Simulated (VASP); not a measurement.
# TcB (P-6m2) in VASP: single point with PBEsol

Aim: the single point of TcB with PBEsol.

All numbers are computed with VASP 6.6.1; they aren't measurements. Logs are shortened: lines on timing, memory, paths and dates and some standing lists are left out, and cuts for length are marked.

## Step 1: Starting point

It takes space group P-6m2 (No. 187, hexagonal). Conventional cell: a = 2.880 Å, b = 2.880 Å, c = 2.946 Å, α = 90.00°, β = 90.00°, γ = 120.00°. Around Tc (site symmetry -6m2) lie 6 B at 2.22 Å. B (site symmetry -6m2) is surrounded by 6 Tc at 2.22 Å.

The cell comes from a database or a generator and needn't be the stable form of this composition.

## Step 2: Single point, PBEsol

Contents of INCAR:

```
SYSTEM = TcB
PREC     = Accurate       ! precision mode
ENCUT    = 520            ! plane-wave cutoff, eV
EDIFF    = 1E-6           ! SCF threshold, eV
ISMEAR   = -1             ! smearing method
SIGMA    = 0.05           ! smearing width, eV
LREAL    = .FALSE.        ! projectors in reciprocal space
LASPH    = .TRUE.         ! aspherical terms in the spheres
NELM     = 60             ! most SCF steps
ALGO     = Normal         ! electronic algorithm
ISIF     = 2              ! what is computed and relaxed
LWAVE    = .FALSE.        ! write WAVECAR
LCHARG   = .TRUE.         ! write CHGCAR
GGA      = PS             ! functional
LELF     = .TRUE.         ! ELF
LVHAR    = .TRUE.       
NBANDS   = 15             ! bands
```

Contents of KPOINTS:

```
Automatic mesh
0
G
  18 18 16
  0 0 0
```

Contents of POSCAR:

```
TcB
1.0
    2.8803890000      0.0000000000      0.0000000000
   -1.4401940000      2.4944900000      0.0000000000
    0.0000000000      0.0000000000      2.9455520000
Tc B
1 1
Direct
    0.0000000000      0.0000000000      0.0000000000
    0.3333333333      0.6666666667      0.5000000000
```

Potentials or basis: VASP PAW PBE potentials, release 64 (Tc_pv, B).

Command:

```
$ cat potpaw_PBE.64/Tc_pv/POTCAR potpaw_PBE.64/B/POTCAR > POTCAR
$ mpirun -np 1 vasp_std > vasp.out
```

OUTCAR:

```text
SYSTEM = TcB
   PREC = Accurate
   ENCUT = 520
   EDIFF = 1E-6
   ISMEAR = -1
   LREAL = .FALSE.
   LASPH = .TRUE.
   NELM = 60
   ISIF = 2
   GGA = PS

 ion  position               nearest neighbor table
   1  0.000  0.000  0.000-   2 2.22   2 2.22   2 2.22   2 2.22   2 2.22   2 2.22
   2  0.333  0.667  0.500-   1 2.22   1 2.22   1 2.22   1 2.22   1 2.22   1 2.22

  LATTYP: Found a hexagonal cell.
 ALAT       =     2.8803890000
 C/A-ratio  =     1.0226229860

  Lattice vectors:

 A1 = (   2.8803890000,   0.0000000000,   0.0000000000)
 A2 = (  -1.4401940000,   2.4944900000,   0.0000000000)
 A3 = (   0.0000000000,   0.0000000000,   2.9455520000)

Analysis of symmetry for initial positions (statically):
=====================================================================
 Subroutine PRICEL returns:
 Original cell was already a primitive cell.

 Routine SETGRP: Setting up the symmetry group for a
 hexagonal supercell.

 Subroutine GETGRP returns: Found 12 space group operations
 (whereof 12 operations were pure point group operations)
 out of a pool of 24 trial point group operations.

The static configuration has the point symmetry D_3h.

Analysis of symmetry for dynamics (positions and initial velocities):
=====================================================================
 Subroutine PRICEL returns:
 Original cell was already a primitive cell.

 Routine SETGRP: Setting up the symmetry group for a
 hexagonal supercell.

 Subroutine GETGRP returns: Found 12 space group operations
 (whereof 12 operations were pure point group operations)
 out of a pool of 24 trial point group operations.

The dynamic configuration has the point symmetry D_3h.

 Subroutine INISYM returns: Found 12 space group operations
 (whereof 12 operations are pure point group operations),
 and found     1 'primitive' translations

----------------------------------------------------------------------------------------

                                     Primitive cell

  volume of cell :      21.1641

  direct lattice vectors                    reciprocal lattice vectors
     2.880389000  0.000000000  0.000000000     0.347175329  0.200441704  0.000000000
    -1.440194000  2.494490000  0.000000000     0.000000000  0.400883547  0.000000000
     0.000000000  0.000000000  2.945552000     0.000000000  0.000000000  0.339494940

  length of vectors
     2.880389000  2.880388709  2.945552000     0.400883507  0.400883547  0.339494940

  position of ions in fractional coordinates (direct lattice)
     0.000000000  0.000000000  0.000000000
     0.333333333  0.666666667  0.500000000

  ion indices of the primitive-cell ions
   primitive index   ion index
                 1           1
                 2           2

----------------------------------------------------------------------------------------

 KPOINTS: Automatic mesh

Automatic generation of k-mesh.
 Grid dimensions read from file:
 generate k-points for:   18   18   16

 Generating k-lattice:

  Cartesian coordinates                     Fractional coordinates (reciprocal lattice)
     0.019287518  0.011135650  0.000000000     0.055555556 -0.000000000  0.000000000
     0.000000000  0.022271308  0.000000000     0.000000000  0.055555556  0.000000000
     0.000000000  0.000000000  0.021218434     0.000000000  0.000000000  0.062500000

  Length of vectors
     0.022271306  0.022271308  0.021218434

  Shift w.r.t. Gamma in fractional coordinates (k-lattice)
     0.000000000  0.000000000  0.000000000

 Subroutine IBZKPT returns following result:
 ===========================================

 Found    333 irreducible k-points:

 Following reciprocal coordinates:
            Coordinates               Weight
  0.000000  0.000000  0.000000      1.000000
  0.055556 -0.000000  0.000000      6.000000
  0.111111 -0.000000  0.000000      6.000000
  0.166667  0.000000  0.000000      6.000000
  0.222222 -0.000000  0.000000      6.000000
  0.277778  0.000000  0.000000      6.000000
[... 16 lines left out ...]
  0.333333  0.111111  0.000000     12.000000
  0.388889  0.111111  0.000000     12.000000
 [... further k-points ...]
   k-points           NKPTS =    333   k-points in BZ     NKDIM =    333   number of bands    NBANDS=     15
   number of dos      NEDOS =    301   number of ions     NIONS =      2
   total plane-waves  NPLWV =  13824
   dimension x,y,z NGX =    24 NGY =   24 NGZ =   24
   dimension x,y,z NGXF=    48 NGYF=   48 NGZF=   48
   ions per type =               1   1
   NGX,Y,Z   is equivalent  to a cutoff of  13.85, 13.85, 13.55 a.u.
   NGXF,Y,Z  is equivalent  to a cutoff of  27.70, 27.70, 27.09 a.u.
 SYSTEM =  TcB
   PREC   = accura    normal or accurate (medium, high low for compatibility)
   ISTART =      0    job   : 0-new  1-cont  2-samecut
   ICHARG =      2    charge: 1-file 2-atom 10-const
   ISPIN  =      1    spin polarized calculation?
   LNONCOLLINEAR =      F non collinear calculations
   LSORBIT =      F    spin-orbit coupling
   LASPH  =      T    aspherical Exc in radial PAW
   ENCUT  =  520.0 eV  38.22 Ry    6.18 a.u.   5.36  5.36  5.48*2*pi/ulx,y,z
   NELM   =     60;   NELMIN=  2; NELMDL= -5     # of ELM steps
   EDIFF  = 0.1E-05   stopping-criterion for ELM
   LREAL  =      F    real-space projection
   EDIFFG = 0.1E-04   stopping-criterion for IOM
   NSW    =      0    number of steps for IOM
   IBRION =     -1    ionic relax: 0-MD 1-quasi-New 2-CG
   NFREE  =      0    steps in history (QN), initial steepest desc. (CG)
   ISIF   =      2    stress and relaxation
   ISYM   =      2    0-nonsym 1-usesym 2-fastsym
   POTIM  = 0.5000    time-step for ionic-motion
   TEBEG  =    0.0;   TEEND  =   0.0 temperature during run
   PSTRESS=    0.0 pullay stress
   NELECT =      16.0000    total number of electrons
   NUPDOWN=      -1.0000    fix difference up-down
   EMIN   =  10.00;   EMAX   =-10.00  energy-range for DOS
   EFERMI =   0.00;   METHOD = LEGACY
   ISMEAR =    -1;   SIGMA  =   0.05  broadening in eV -4-tet -1-fermi 0-gaus
   EFERMI_NEDOS =   21; number of points for ismear=-14 and -15
   IALGO  =     38    algorithm
   IMIX   =      4    mixing-type and parameters
     AMIX     =   0.40;   BMIX     =  1.00
     AMIX_MAG =   1.60;   BMIX_MAG =  1.00
  volume/ion in A,a.u.               =      10.58        71.41
  Fermi-wavevector in a.u.,A,eV,Ry     =   1.491357  2.818256 30.261340  2.224146
  Thomas-Fermi vector in A             =   2.604022
   LORBIT       =      0    0 simple, 1 ext, 2 COOP (PROOUT), +10 PAW based schemes
   GGA     = PS    functional components
   LHFCALC =     F    Hartree Fock is set to
   AEXX    =    0.0000 exact exchange contribution
   IVDW    =     0    specifies the selected vdW correction
   LEPSILON=     F    determine dielectric tensor
   LRPA    =     F    only Hartree local field effects (RPA)
 non-spin polarized calculation
  energy-cutoff  :      520.00
  volume of cell :       21.16
 maximum number of plane-waves:       587
 NGX is ok and might be reduce to    24
   NGX = 11   NGY = 11   NGZ = 11

 number of electron      15.9999999 magnetization

 Free energy of the ion-electron system (eV)
  ---------------------------------------------------
  ext. energy  EPLUGINS =         0.00000000
  ---------------------------------------------------
  free energy    TOTEN  =       -18.93036154 eV

  energy without entropy =      -18.92420132  energy(sigma->0) =      -18.92728143

 E-fermi :  10.2839     XC(G=0): -13.3749

 val. band max:       10.2772933672   @ k =   0.3333   0.1111   0.0625
 cond. band min:      10.2888909499   @ k =   0.1111  -0.0000   0.0000
 fundamental gap:      0.0115975828
 Fermi energy:        10.2838861610

 k-point     1 :       0.0000    0.0000    0.0000
  band No.  band energies     occupation
      1     -28.1414      2.00000
      2     -28.0698      2.00000
      3     -28.0698      2.00000
      4      -0.2911      2.00000
      5       6.3704      2.00000
      6       7.9022      2.00000
      7       7.9022      2.00000
      8      11.6069      0.00000
      9      11.6069      0.00000
     10      12.7440      0.00000
     11      17.9583      0.00000
     12      17.9583      0.00000
     13      21.1670      0.00000
     14      25.7766      0.00000
     15      27.2681      0.00000

 k-point     2 :       0.0556   -0.0000    0.0000
  band No.  band energies     occupation
      1     -28.1387      2.00000
      2     -28.0895      2.00000
      3     -28.0744      2.00000
      4      -0.2118      2.00000
      5       6.4096      2.00000
      6       7.8171      2.00000
      7       7.9806      2.00000
      8      11.0816      0.00000
      9      11.5863      0.00000
     10      13.3221      0.00000
     11      17.7722      0.00000
     12      17.8329      0.00000
     13      21.3806      0.00000
     14      25.4590      0.00000
     15      27.4919      0.00000

 k-point     3 :       0.1111   -0.0000    0.0000
  band No.  band energies     occupation
      1     -28.1456      2.00000
      2     -28.1309      2.00000
      3     -28.0875      2.00000
      4       0.0207      2.00000
      5       6.5042      2.00000
      6       7.6037      2.00000
      7       8.2129      2.00000
      8      10.2889      0.94999
      9      11.5274      0.00000
     10      14.2656      0.00000
     11      17.2633      0.00000
     12      17.4900      0.00000
     13      21.9670      0.00000
     14      24.9834      0.00000
     15      28.1241      0.00000
[... 343 lines left out ...]
 k-point    23 :       0.3333    0.1111    0.0000
  band No.  band energies     occupation
      1     -28.6107      2.00000
      2     -28.2439      2.00000
      3     -28.0589      2.00000
      4       2.7805      2.00000
      5       5.5765      2.00000
      6       7.4799      2.00000
      7       7.6046      2.00000
      8      10.7267      0.00029
      9      11.0109      0.00000
     10      14.2299      0.00000
     11      14.5607      0.00000
     12      18.4248      0.00000
     13      22.6432      0.00000
     14      26.4003      0.00000
     15      28.4053      0.00000

 k-point    24 :       0.3889    0.1111    0.0000
  band No.  band energies     occupation
      1     -28.6560      2.00000
      2     -28.2602      2.00000
      3     -28.0515      2.00000
      4       3.1926      2.00000
      5       5.4976      2.00000
      6       7.2729      2.00000
      7       7.4388      2.00000
      8      10.6458      0.00144
      9      11.5680      0.00000
     10      13.7845      0.00000
     11      14.4728      0.00000
     12      18.6809      0.00000
     13      22.2967      0.00000
     14      26.2949      0.00000
     15      28.7698      0.00000

 [... further k-points ...]
[... 5 lines left out ...]
  --------------------------------------------------------------------------------------
  -------------------------------------------------------------------------------------
  Total       -1.2566057     -1.2566057     -1.4038699     -0.0000003     -0.0000000     -0.0000000
  in kB      -95.1283611    -95.1283575   -106.2766469     -0.0000191     -0.0000000     -0.0000000
  external PRESSURE =     -98.8444552 kB  Pullay stress =       0.0000000 kB

 VOLUME and BASIS-vectors are now :
 -----------------------------------------------------------------------------
  energy-cutoff  :      520.00
  volume of cell :       21.16
      direct lattice vectors                 reciprocal lattice vectors
     2.880389000  0.000000000  0.000000000     0.347175329  0.200441704  0.000000000
    -1.440194000  2.494490000  0.000000000     0.000000000  0.400883547  0.000000000
     0.000000000  0.000000000  2.945552000     0.000000000  0.000000000  0.339494940

 POSITION                                       TOTAL-FORCE (eV/Angst)
 -----------------------------------------------------------------------------------
      0.00000      0.00000      0.00000        -0.000000      0.000000      0.000000
      0.00000      1.66299      1.47278         0.000000      0.000000      0.000000
 -----------------------------------------------------------------------------------
    total drift:                               -0.000002     -0.000000      0.000000

  FREE ENERGIE OF THE ION-ELECTRON SYSTEM (eV)
  ---------------------------------------------------
  free  energy   TOTEN  =       -18.9303615408 eV

  energy  without entropy=      -18.9242013185  energy(sigma->0) =      -18.92728143
```

It took 36 s on 1 thread of Intel Xeon Platinum 8488C (Sapphire Rapids), shared host; peak memory 0.22 GiB.

Results:

```yaml
Free_energy: -18.9304 eV
Pressure: -9.9 GPa
Band_gap_on_the_k_mesh: none (metal or under the smearing width)
```

Levels at points of the mesh, in eV from the Fermi level:
| k point | band 4 | band 5 | band 6 | band 7 | band 8 | band 9 | band 10 | band 11 | band 12 | band 13 |
| --- | --- | --- | --- | --- | --- | --- | --- | --- | --- | --- |
| (0.00, 0.00, 0.00) | -10.57 | -3.91 | -2.38 | -2.38 | 1.32 | 1.32 | 2.46 | 7.67 | 7.67 | 10.88 |
| (0.50, 0.00, 0.00) | -7.17 | -4.80 | -3.12 | -2.98 | 0.69 | 1.66 | 3.57 | 4.40 | 8.00 | 11.37 |
| (0.00, 0.00, 0.50) | -6.69 | -6.52 | -1.25 | -1.25 | -1.03 | -1.03 | 2.30 | 6.74 | 6.74 | 11.75 |
| (0.50, 0.00, 0.50) | -7.54 | -5.12 | -2.85 | -1.87 | 0.97 | 2.36 | 2.67 | 7.88 | 9.86 | 9.92 |

Caveat: the PAW data sets were made with another functional, which shifts forces and pressure a little.
